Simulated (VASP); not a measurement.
# Zr2BN (R-3m) in VASP: further runs

Runs on Zr2BN. Level: PBEsol. Tasks: single point.

Program: VASP 6.6.1. These are calculated values, not measurements. Logs are shortened: lines on timing, memory, paths and dates and some standing lists are left out, and cuts for length are marked.

**1. The cell of the first run**

It takes space group R-3m (No. 166, trigonal). Conventional cell: a = 3.336 Å, b = 3.336 Å, c = 16.606 Å, α = 90.00°, β = 90.00°, γ = 120.00°. Within 3.1 Å of Zr (site symmetry 3m) lie 3 N at 2.35 Å and 3 B at 2.40 Å. Within 3.1 Å of N (site symmetry -3m) lie 6 Zr at 2.35 Å. Within 3.2 Å of B (site symmetry -3m) lie 6 Zr at 2.40 Å.

**2. Single point, PBEsol**

Contents of INCAR:

```
SYSTEM = Zr2BN
PREC     = Accurate       ! precision mode
ENCUT    = 600            ! plane-wave cutoff, eV
EDIFF    = 1E-6           ! SCF threshold, eV
ISMEAR   = -1             ! smearing method
SIGMA    = 0.05           ! smearing width, eV
LREAL    = .False.        ! projectors in reciprocal space
LASPH    = .True.         ! aspherical terms in the spheres
NELM     = 120            ! most SCF steps
ALGO     = Normal         ! electronic algorithm
ISIF     = 2              ! what is computed and relaxed
LWAVE    = .False.        ! write WAVECAR
LCHARG   = .False.        ! write CHGCAR
GGA      = PS             ! functional
NBANDS   = 24             ! bands
GGA_COMPAT= .False.
```

Contents of KPOINTS:

```
Automatic mesh
0
Gamma
  7 7 7
  0 0 0
```

Contents of POSCAR:

```
Zr2BN
1.0
    1.6677790856      0.9628927040      5.5354392023
   -1.6677790856      0.9628927040      5.5354392023
    0.0000000000     -1.9257854080      5.5354392023
Zr N B
2 1 1
Direct
    0.7475358200      0.7475358200      0.7475358200
    0.2524641800      0.2524641800      0.2524641800
    0.0000000000      0.0000000000      0.0000000000
    0.5000000000      0.5000000000      0.5000000000
```

Potentials or basis: VASP PAW PBE potentials, release 64 (Zr_sv, N, B).

The run is started by

```
$ cat potpaw_PBE.64/Zr_sv/POTCAR potpaw_PBE.64/N/POTCAR potpaw_PBE.64/B/POTCAR > POTCAR
$ mpirun -np 1 vasp_std > vasp.out
```

OUTCAR:

```text
SYSTEM = Zr2BN
   PREC = Accurate
   ENCUT = 600
   EDIFF = 1E-6
   ISMEAR = -1
   LREAL = .False.
   LASPH = .True.
   NELM = 120
   ISIF = 2
   GGA = PS

 ion  position               nearest neighbor table
   1  0.748  0.748  0.748-   3 2.35   3 2.35   3 2.35   4 2.40   4 2.40   4 2.40   2 3.30   2 3.30
                             2 3.30   2 3.44   2 3.44   2 3.44
   2  0.252  0.252  0.252-   3 2.35   3 2.35   3 2.35   4 2.40   4 2.40   4 2.40   1 3.30   1 3.30
                             1 3.30   1 3.44   1 3.44   1 3.44
   3  0.000  0.000  0.000-   1 2.35   2 2.35   1 2.35   1 2.35   2 2.35   2 2.35
   4  0.500  0.500  0.500-   2 2.40   1 2.40   2 2.40   2 2.40   1 2.40   1 2.40

  LATTYP: Found a trigonal (rhomboedric) cell.
 ALAT       =     5.8608648338
 COS(alpha) =     0.8380490010

  Lattice vectors:

 A1 = (   1.6677790856,   0.9628927040,   5.5354392023)
 A2 = (  -1.6677790856,   0.9628927040,   5.5354392023)
 A3 = (   0.0000000000,  -1.9257854080,   5.5354392023)

Analysis of symmetry for initial positions (statically):
=====================================================================
 Subroutine PRICEL returns:
 Original cell was already a primitive cell.

 Routine SETGRP: Setting up the symmetry group for a
 trigonal (rhombohedral) supercell.

 Subroutine GETGRP returns: Found 12 space group operations
 (whereof 12 operations were pure point group operations)
 out of a pool of 12 trial point group operations.

The static configuration has the point symmetry D_3d.

Analysis of symmetry for dynamics (positions and initial velocities):
=====================================================================
 Subroutine PRICEL returns:
 Original cell was already a primitive cell.

 Routine SETGRP: Setting up the symmetry group for a
 trigonal (rhombohedral) supercell.

 Subroutine GETGRP returns: Found 12 space group operations
 (whereof 12 operations were pure point group operations)
 out of a pool of 12 trial point group operations.

The dynamic configuration has the point symmetry D_3d.

 Subroutine INISYM returns: Found 12 space group operations
 (whereof 12 operations are pure point group operations),
 and found     1 'primitive' translations

----------------------------------------------------------------------------------------

                                     Primitive cell

  volume of cell :      53.3359

  direct lattice vectors                    reciprocal lattice vectors
     1.667779086  0.962892704  5.535439202     0.299799898  0.173089552  0.060218046
    -1.667779086  0.962892704  5.535439202    -0.299799898  0.173089552  0.060218046
     0.000000000 -1.925785408  5.535439202     0.000000000 -0.346179104  0.060218046

  length of vectors
     5.860864834  5.860864834  5.860864834     0.351377553  0.351377553  0.351377553

  position of ions in fractional coordinates (direct lattice)
     0.747535820  0.747535820  0.747535820
     0.252464180  0.252464180  0.252464180
     0.000000000  0.000000000  0.000000000
     0.500000000  0.500000000  0.500000000

  ion indices of the primitive-cell ions
   primitive index   ion index
                 1           1
                 2           2
                 3           3
                 4           4

----------------------------------------------------------------------------------------

 KPOINTS: Automatic mesh

Automatic generation of k-mesh.
 Grid dimensions read from file:
 generate k-points for:    7    7    7

 Generating k-lattice:

  Cartesian coordinates                     Fractional coordinates (reciprocal lattice)
     0.042828557  0.024727079  0.008602578     0.142857143  0.000000000  0.000000000
    -0.042828557  0.024727079  0.008602578     0.000000000  0.142857143  0.000000000
     0.000000000 -0.049454158  0.008602578     0.000000000  0.000000000  0.142857143

  Length of vectors
     0.050196793  0.050196793  0.050196793

  Shift w.r.t. Gamma in fractional coordinates (k-lattice)
     0.000000000  0.000000000  0.000000000

 Subroutine IBZKPT returns following result:
 ===========================================

 Found     44 irreducible k-points:

 Following reciprocal coordinates:
            Coordinates               Weight
  0.000000  0.000000  0.000000      1.000000
  0.142857  0.000000  0.000000      6.000000
  0.285714  0.000000 -0.000000      6.000000
  0.428571  0.000000  0.000000      6.000000
  0.142857  0.142857  0.000000      6.000000
  0.285714  0.142857  0.000000     12.000000
[... 16 lines left out ...]
  0.285714  0.285714  0.142857      6.000000
  0.428571  0.285714  0.142857     12.000000
 [... further k-points ...]
   k-points           NKPTS =     44   k-points in BZ     NKDIM =     44   number of bands    NBANDS=     24
   number of dos      NEDOS =    301   number of ions     NIONS =      4
   total plane-waves  NPLWV = 110592
   dimension x,y,z NGX =    48 NGY =   48 NGZ =   48
   dimension x,y,z NGXF=    96 NGYF=   96 NGZF=   96
   ions per type =               2   1   1
   NGX,Y,Z   is equivalent  to a cutoff of  13.62, 13.62, 13.62 a.u.
   NGXF,Y,Z  is equivalent  to a cutoff of  27.23, 27.23, 27.23 a.u.
 SYSTEM =  Zr2BN
   PREC   = accura    normal or accurate (medium, high low for compatibility)
   ISTART =      0    job   : 0-new  1-cont  2-samecut
   ICHARG =      2    charge: 1-file 2-atom 10-const
   ISPIN  =      1    spin polarized calculation?
   LNONCOLLINEAR =      F non collinear calculations
   LSORBIT =      F    spin-orbit coupling
   LASPH  =      T    aspherical Exc in radial PAW
   ENCUT  =  600.0 eV  44.10 Ry    6.64 a.u.  11.71 11.71 11.71*2*pi/ulx,y,z
   NELM   =    120;   NELMIN=  2; NELMDL= -5     # of ELM steps
   EDIFF  = 0.1E-05   stopping-criterion for ELM
   LREAL  =      F    real-space projection
   EDIFFG = 0.1E-04   stopping-criterion for IOM
   NSW    =      0    number of steps for IOM
   IBRION =     -1    ionic relax: 0-MD 1-quasi-New 2-CG
   NFREE  =      0    steps in history (QN), initial steepest desc. (CG)
   ISIF   =      2    stress and relaxation
   ISYM   =      2    0-nonsym 1-usesym 2-fastsym
   POTIM  = 0.5000    time-step for ionic-motion
   TEBEG  =    0.0;   TEEND  =   0.0 temperature during run
   PSTRESS=    0.0 pullay stress
   NELECT =      32.0000    total number of electrons
   NUPDOWN=      -1.0000    fix difference up-down
   EMIN   =  10.00;   EMAX   =-10.00  energy-range for DOS
   EFERMI =   0.00;   METHOD = LEGACY
   ISMEAR =    -1;   SIGMA  =   0.05  broadening in eV -4-tet -1-fermi 0-gaus
   EFERMI_NEDOS =   21; number of points for ismear=-14 and -15
   IALGO  =     38    algorithm
   IMIX   =      4    mixing-type and parameters
     AMIX     =   0.40;   BMIX     =  1.00
     AMIX_MAG =   1.60;   BMIX_MAG =  1.00
  volume/ion in A,a.u.               =      13.33        89.98
  Fermi-wavevector in a.u.,A,eV,Ry     =   1.380760  2.609258 25.939487  1.906499
  Thomas-Fermi vector in A             =   2.505607
   LORBIT       =      0    0 simple, 1 ext, 2 COOP (PROOUT), +10 PAW based schemes
   GGA     = PS    functional components
   LHFCALC =     F    Hartree Fock is set to
   AEXX    =    0.0000 exact exchange contribution
   IVDW    =     0    specifies the selected vdW correction
   LEPSILON=     F    determine dielectric tensor
   LRPA    =     F    only Hartree local field effects (RPA)
 non-spin polarized calculation
  energy-cutoff  :      600.00
  volume of cell :       53.34
 maximum number of plane-waves:      1807
   NGX = 23   NGY = 23   NGZ = 23

 number of electron      32.0000001 magnetization

 Free energy of the ion-electron system (eV)
  ---------------------------------------------------
  ext. energy  EPLUGINS =         0.00000000
  ---------------------------------------------------
  free energy    TOTEN  =       -38.72592253 eV

  energy without entropy =      -38.71503448  energy(sigma->0) =      -38.72047850

 E-fermi :   9.4071     XC(G=0): -12.0991

 val. band max:        9.3986120021   @ k =   0.2857   0.1429   0.1429
 cond. band min:       9.4502452640   @ k =   0.1429   0.0000   0.0000
 fundamental gap:      0.0516332619
 Fermi energy:         9.4071295571

 k-point     1 :       0.0000    0.0000    0.0000
  band No.  band energies     occupation
      1     -38.9602      2.00000
      2     -38.8709      2.00000
      3     -17.5410      2.00000
      4     -16.7821      2.00000
      5     -16.7821      2.00000
      6     -16.7461      2.00000
[... 16 lines left out ...]
     23      13.4917      0.00000
     24      13.8264      0.00000

 k-point     2 :       0.1429    0.0000    0.0000
  band No.  band energies     occupation
      1     -38.9438      2.00000
      2     -38.8631      2.00000
      3     -17.4812      2.00000
      4     -16.8991      2.00000
      5     -16.8411      2.00000
      6     -16.8068      2.00000
[... 16 lines left out ...]
     23      13.2959      0.00000
     24      14.2816      0.00000

 k-point     3 :       0.2857    0.0000   -0.0000
  band No.  band energies     occupation
      1     -38.9041      2.00000
      2     -38.8480      2.00000
      3     -17.3385      2.00000
      4     -17.1546      2.00000
      5     -17.1017      2.00000
      6     -16.8610      2.00000
[... 16 lines left out ...]
     23      14.1431      0.00000
     24      15.0704      0.00000
[... 514 lines left out ...]
 k-point    23 :       0.2857    0.2857    0.1429
  band No.  band energies     occupation
      1     -38.9346      2.00000
      2     -38.8725      2.00000
      3     -17.4108      2.00000
      4     -16.9470      2.00000
      5     -16.8480      2.00000
      6     -16.8240      2.00000
[... 16 lines left out ...]
     23      13.8671      0.00000
     24      14.5462      0.00000

 k-point    24 :       0.4286    0.2857    0.1429
  band No.  band energies     occupation
      1     -38.9058      2.00000
      2     -38.8617      2.00000
      3     -17.3382      2.00000
      4     -17.1144      2.00000
      5     -17.0067      2.00000
      6     -16.8468      2.00000
[... 16 lines left out ...]
     23      14.1644      0.00000
     24      14.6809      0.00000

 [... further k-points ...]

------------------------ aborting loop because EDIFF is reached ----------------------------------------

  FORCE on cell =-STRESS in cart. coord.  units (eV):
  Direction    XX          YY          ZZ          XY          YZ          ZX
  --------------------------------------------------------------------------------------
  -------------------------------------------------------------------------------------
  Total       -1.6822298     -1.6822298     -1.7267317      0.0000000      0.0000000      0.0000000
  in kB      -50.5331257    -50.5331257    -51.8699323      0.0000000      0.0000000      0.0000000
  external PRESSURE =     -50.9787279 kB  Pullay stress =       0.0000000 kB

 VOLUME and BASIS-vectors are now :
 -----------------------------------------------------------------------------
  energy-cutoff  :      600.00
  volume of cell :       53.34
      direct lattice vectors                 reciprocal lattice vectors
     1.667779086  0.962892704  5.535439202     0.299799898  0.173089552  0.060218046
    -1.667779086  0.962892704  5.535439202    -0.299799898  0.173089552  0.060218046
     0.000000000 -1.925785408  5.535439202     0.000000000 -0.346179104  0.060218046

 POSITION                                       TOTAL-FORCE (eV/Angst)
 -----------------------------------------------------------------------------------
      0.00000      0.00000     12.41382         0.000000      0.000000     -0.239719
      0.00000      0.00000      4.19250         0.000000      0.000000      0.239719
      0.00000      0.00000      0.00000         0.000000      0.000000      0.000000
      0.00000      0.00000      8.30316        -0.000000     -0.000000     -0.000000
 -----------------------------------------------------------------------------------
    total drift:                               -0.000000     -0.000000      0.000000

  FREE ENERGIE OF THE ION-ELECTRON SYSTEM (eV)
  ---------------------------------------------------
  free  energy   TOTEN  =       -38.7259225310 eV

  energy  without entropy=      -38.7150344783  energy(sigma->0) =      -38.72047850
```

Run time: 5.3 min. Hardware: 1 thread of Oxide Virtual Turin-like, shared host; peak memory 0.33 GiB.

What came out:

| Property | Result |
| --- | --- |
| Free energy | -38.7259 eV |
| Pressure | -5.1 GPa |
| Largest force | 0.240 eV/Å |
| Band gap on the k mesh | zero (bands 16 and 17 overlap by 0.86 eV) |

Forces in eV/Å, atoms in the order of the input:
```
Zr   0.000  0.000 -0.240
Zr   0.000  0.000  0.240
N    0.000  0.000  0.000
B    0.000  0.000  0.000
```

Stress tensor (GPa, compression positive):
```
-5.05  0.00  0.00
 0.00 -5.05  0.00
 0.00  0.00 -5.19
```

Levels at points of the mesh, in eV from the Fermi level:
```tsv
k point	band 13	band 14	band 15	band 16	band 17	band 18	band 19	band 20
(0.00, 0.00, 0.00)	-3.91	0.21	0.60	0.78	0.78	1.08	1.08	2.42
```

Caveat: the cell stands under tension; the PAW data sets were made with another functional, which shifts forces and pressure a little.

**3. Single point, PBEsol, non-collinear spin, zero start, spin-orbit coupling**

Contents of INCAR:

```
SYSTEM = Zr2BN
  PREC = Accurate
  ENCUT = 600
  EDIFF = 1E-6
  ISMEAR = -1
  SIGMA = 0.05
  LREAL = .False.
  LASPH = .True.
  NELM = 200
  ALGO = Normal
  ISIF = 2
  LWAVE = .False.
  LCHARG = .True.
  MAGMOM = 0 0 0 0 0 0 0 0 0 0 0 0
  LORBIT = 11
  LSORBIT = .True.
  GGA_COMPAT = .False.
  LORBMOM = .True.
  LMAXMIX = 4
  GGA = PS
  LVHAR = .True.
  NBANDS = 46
```

KPOINTS is that of step 2.

POSCAR is that of step 2.

Potentials or basis: VASP PAW PBE potentials, release 64 (Zr_sv, N, B).

The run is started by

```
$ cat potpaw_PBE.64/Zr_sv/POTCAR potpaw_PBE.64/N/POTCAR potpaw_PBE.64/B/POTCAR > POTCAR
$ mpirun -np 1 vasp_ncl > vasp.out
```

Run time: 19 min. Hardware: 1 thread of Oxide Virtual Turin-like, shared host; peak memory 0.81 GiB.

It converged, with:

```
Free energy                                           : -38.8664 eV
Pressure                                              : -5.1 GPa
Largest force                                         : 0.240 eV/Å
Net moment                                            : 0.00 μB per cell
Valence electrons inside the program's atomic spheres : Zr 9.84; N 3.62; B 1.86
```

Forces on the atoms (eV/Å):
```
Zr   0.000  0.000 -0.240
Zr   0.000  0.000  0.240
N    0.000  0.000  0.000
B    0.000  0.000  0.000
```

Stress tensor (GPa, compression positive):
```
-5.07  0.00  0.00
 0.00 -5.07  0.00
 0.00  0.00 -5.23
```

Moments on the atoms (μB; x, y, z):
```
Zr  0.00 0.00 0.00
Zr  0.00 0.00 0.00
N   0.00 0.00 0.00
B   0.00 0.00 0.00
```

Caveat: the cell stands under tension; the PAW data sets were made with another functional, which shifts forces and pressure a little.

The gap in the log of VASP goes by the Fermi energy; the results here count the filled bands.